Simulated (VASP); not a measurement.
## YSF (strained database structure): a PBE single-point calculation in VASP

INCAR

```
ISMEAR = -1
LELF = .TRUE.
NSW = 0
EDIFF = 1E-7
ENCUT = 520
NELM = 120
LWAVE = .FALSE.
PREC = Accurate
NBANDS = 33
LASPH = .TRUE.
LREAL = .FALSE.
SIGMA = 0.02
IBRION = -1
ISIF = 2
GGA = PE
LCHARG = .TRUE.
```

KPOINTS

```
KPOINTS created by Atomic Simulation Environment
0
Gamma
8 8 4
0 0 0
```

KPOINTS_OPT

```
special points
6
Reciprocal
0.0000000000 0.0000000000 0.0000000000 1
0.0000000000 0.5000000000 0.0000000000 1
0.5000000000 0.5000000000 0.0000000000 1
0.0000000000 0.0000000000 0.5000000000 1
0.0000000000 0.5000000000 0.5000000000 1
0.5000000000 0.5000000000 0.5000000000 1
```

POSCAR

```
Y  S  F
 1.0000000000000000
     3.7771241133000002    0.0000000000000000    0.0000000000000000
     0.0000000000000000    3.6509681678999999    0.0000000000000000
     0.0000000000000000    0.0000000000000000    6.8196709383999998
 Y   S   F
   2   2   2
Cartesian
 -0.0000000000000000  1.8254840839499999  1.5466205846210050
  1.8885620566500001  0.0000000000000000  5.2730503537789941
 -0.0000000000000000  1.8254840839499999  4.3930222590675658
  1.8885620566500001  0.0000000000000000  2.4266486793324336
  0.0000000000000000  0.0000000000000000  0.0127922164101231
  1.8885620566500001  1.8254840839499999 -0.0127922164101231
```

VASP ran with the recommended PBE PAW datasets (48 valence electrons in the cell).

Command

```
mpirun -np 1 vasp_std
```

From OUTCAR

```
k-points           NKPTS =     75   k-points in BZ     NKDIM =     75   number of bands    NBANDS=     33

   NELECT =      48.0000    total number of electrons

   dimension x,y,z NGX =    28 NGY =   28 NGZ =   54
   dimension x,y,z NGXF=    56 NGYF=   56 NGZF=  108

  energy-cutoff  :      520.00
  volume of cell :       94.04
      direct lattice vectors                 reciprocal lattice vectors
     3.777124113  0.000000000  0.000000000     0.264751692  0.000000000  0.000000000
     0.000000000  3.650968168  0.000000000     0.000000000  0.273899950  0.000000000
     0.000000000  0.000000000  6.819670938     0.000000000  0.000000000  0.146634641

 k-points in reciprocal lattice and weights: KPOINTS created by Atomic Simulation Env
   0.00000000  0.00000000  0.00000000       0.004
   0.12500000  0.00000000  0.00000000       0.008
   0.25000000  0.00000000  0.00000000       0.008
   0.37500000  0.00000000  0.00000000       0.008
   0.50000000  0.00000000  0.00000000       0.004
   0.00000000  0.12500000  0.00000000       0.008
   0.12500000  0.12500000  0.00000000       0.016
   0.25000000  0.12500000  0.00000000       0.016
   ...

 E-fermi :   5.2234

 k-point     1 :       0.0000    0.0000    0.0000
  band No.  band energies     occupation
      1     -37.2224      2.00000
      2     -37.2024      2.00000
      3     -20.1529      2.00000
      4     -18.9949      2.00000
      5     -17.1620      2.00000
      6     -17.1558      2.00000
      7     -17.1351      2.00000
      8     -17.1005      2.00000
      9     -17.0844      2.00000
     10     -16.6786      2.00000
     11      -7.5383      2.00000
     12      -6.5813      2.00000
     13      -1.8361      2.00000
     14      -1.7655      2.00000
     15      -1.3729      2.00000
     16      -1.2423      2.00000
     17       0.0230      2.00000
     18       0.1635      2.00000
     19       1.5214      2.00000
     20       2.7744      2.00000
     21       3.1307      2.00000
     22       4.4232      2.00000
     23       4.5385      2.00000
     24       4.7927      2.00000
     25       5.8786      0.00000
     26       7.6343      0.00000
     27       8.4326      0.00000
     28       8.4822      0.00000
     29       8.9642      0.00000
     30       9.2441      0.00000
     31      10.0734      0.00000
     32      10.2528      0.00000
     33      10.7088      0.00000

 k-point     2 :       0.1250    0.0000    0.0000
  band No.  band energies     occupation
      1     -37.2195      2.00000
      2     -37.2010      2.00000
      3     -20.1243      2.00000
      4     -19.0691      2.00000
      5     -17.1678      2.00000
      6     -17.1568      2.00000
      7     -17.1321      2.00000
      8     -17.1293      2.00000
      9     -17.0825      2.00000
     10     -16.6578      2.00000
     11      -7.4477      2.00000
     12      -6.5133      2.00000
     13      -1.8111      2.00000
     14      -1.7101      2.00000
     15      -1.4068      2.00000
     16      -1.2400      2.00000
     17      -0.0659      2.00000
     18       0.0735      2.00000
     19       1.6546      2.00000
     20       2.4406      2.00000
     21       3.0812      2.00000
     22       4.0325      2.00000
     23       4.4913      2.00000
     24       4.5047      2.00000
     25       6.3518      0.00000
     26       7.9340      0.00000
     27       8.4847      0.00000
     28       8.7995      0.00000
     29       8.9390      0.00000
     30       8.9431      0.00000
     31      10.2194      0.00000
     32      10.3653      0.00000
     33      10.3783      0.00000

 k-point     3 :       0.2500    0.0000    0.0000
  band No.  band energies     occupation
      1     -37.2121      2.00000
      2     -37.1979      2.00000
      3     -20.0406      2.00000
      4     -19.2589      2.00000
      5     -17.2555      2.00000
      6     -17.1965      2.00000
      7     -17.1145      2.00000
      8     -17.0785      2.00000
      9     -17.0583      2.00000
     10     -16.6501      2.00000
     11      -7.1959      2.00000
     12      -6.3766      2.00000
     13      -1.7612      2.00000
     14      -1.5496      2.00000
     15      -1.4318      2.00000
     16      -1.2678      2.00000
     17      -0.3066      2.00000
     18      -0.1594      2.00000
     19       1.9332      2.00000
     20       1.9605      2.00000
     21       2.9837      2.00000
     22       3.1349      2.00000
     23       3.9348      2.00000
     24       4.4275      2.00000
     25       7.4778      0.00000
     26       8.2696      0.00000
     27       8.6086      0.00000
     28       8.9891      0.00000
     29       9.0010      0.00000
     30       9.3369      0.00000
     31       9.3436      0.00000
     32      10.6060      0.00000
     33      10.6947      0.00000

 k-point     4 :       0.3750    0.0000    0.0000
  band No.  band energies     occupation
      1     -37.2036      2.00000
      2     -37.1960      2.00000
      3     -19.9048      2.00000
      4     -19.4953      2.00000
      5     -17.3134      2.00000
      6     -17.2525      2.00000
      7     -17.0968      2.00000
      8     -17.0773      2.00000
      9     -16.9417      2.00000
     10     -16.7031      2.00000
     11      -6.8455      2.00000
     12      -6.3360      2.00000
     13      -1.7250      2.00000
     14      -1.3898      2.00000
     15      -1.2997      2.00000
     16      -1.2542      2.00000
     17      -0.6357      2.00000
     18      -0.4920      2.00000
     19       1.6282      2.00000
     20       1.9023      2.00000
     21       2.9379      2.00000
     22       2.9509      2.00000
     23       3.4179      2.00000
     24       4.0749      2.00000
     25       8.3382      0.00000
     26       8.6030      0.00000
     27       8.9033      0.00000
     28       9.0070      0.00000
     29       9.2127      0.00000
     30       9.5556      0.00000
     31       9.6309      0.00000
     32      10.3471      0.00000
     33      10.9889      0.00000

 k-point     5 :       0.5000    0.0000    0.0000
  band No.  band energies     occupation
      1     -37.1977      2.00000
      2     -37.1977      2.00000
      3     -19.7202      2.00000
      4     -19.7202      2.00000
      5     -17.3054      2.00000
      6     -17.3054      2.00000
      7     -17.0832      2.00000
      8     -17.0832      2.00000
      9     -16.8109      2.00000
     10     -16.8109      2.00000
     11      -6.5109      2.00000
     12      -6.5109      2.00000
     13      -1.5872      2.00000
     14      -1.5872      2.00000
     15      -0.9838      2.00000
     16      -0.9838      2.00000
     17      -0.8944      2.00000
     18      -0.8944      2.00000
     19       1.6075      2.00000
     20       1.6075      2.00000
     21       3.0817      2.00000
     22       3.0817      2.00000
     23       3.4922      2.00000
     24       3.4922      2.00000
     25       8.5087      0.00000
     26       8.5087      0.00000
     27       9.2874      0.00000
     28       9.2874      0.00000
     29       9.5164      0.00000
     30       9.5164      0.00000
     31      10.0125      0.00000
     32      10.0125      0.00000
     33      11.2750      0.00000

 k-point     6 :       0.0000    0.1250    0.0000
  band No.  band energies     occupation
      1     -37.2184      2.00000
      2     -37.1999      2.00000
      3     -20.1265      2.00000
      4     -19.0731      2.00000
      5     -17.1817      2.00000
      6     -17.1574      2.00000
      7     -17.1482      2.00000
      8     -17.1034      2.00000
      9     -17.0970      2.00000
     10     -16.6479      2.00000
     11      -7.4427      2.00000
     12      -6.5022      2.00000
     13      -1.7757      2.00000
     14      -1.7479      2.00000
     15      -1.3935      2.00000
     16      -1.2242      2.00000
     17      -0.0606      2.00000
     18       0.0602      2.00000
     19       1.6559      2.00000
     20       2.6679      2.00000
     21       2.7300      2.00000
     22       4.2129      2.00000
     23       4.2510      2.00000
     24       4.4922      2.00000
     25       6.4585      0.00000
     26       7.8970      0.00000
     27       8.5076      0.00000
     28       8.7309      0.00000
     29       8.8612      0.00000
     30       9.0457      0.00000
     31      10.2694      0.00000
     32      10.2706      0.00000
     33      10.4870      0.00000

 ...

  Total        2.3037187      4.7554682      2.6257731      0.0000000      0.0000000      0.0000000
  in kB       39.2470758     81.0160648     44.7337237      0.0000000      0.0000000      0.0000000
  external PRESSURE =      54.9989548 kB  Pullay stress =       0.0000000 kB

 POSITION                                       TOTAL-FORCE (eV/Angst)
 -----------------------------------------------------------------------------------
      0.00000      1.82548      1.54662         0.000000      0.000000      0.176219
      1.88856      0.00000      5.27305         0.000000      0.000000     -0.176219
      0.00000      1.82548      4.39302         0.000000      0.000000     -0.144365
      1.88856      0.00000      2.42665         0.000000      0.000000      0.144365
      0.00000      0.00000      0.01279         0.000000      0.000000     -0.005901
      1.88856      1.82548      6.80688         0.000000      0.000000      0.005901
 -----------------------------------------------------------------------------------
    total drift:                                0.000000      0.000000      0.000000

  FREE ENERGIE OF THE ION-ELECTRON SYSTEM (eV)
  ---------------------------------------------------
  free  energy   TOTEN  =       -42.6724857916 eV

  energy  without entropy=      -42.6724857916  energy(sigma->0) =      -42.67248579
```

* gap between bands v and c: 1.09 eV
* least direct gap: 1.09 eV
* pressure: 5.5 GPa
* largest force: 0.18 eV/Å

Band v is the last that the valence electrons fill when counted band by band, and c is the next.

The run took about 3.9 min on one core of a shared host (Intel Xeon Platinum 8488C) and held 0.43 GiB at most.
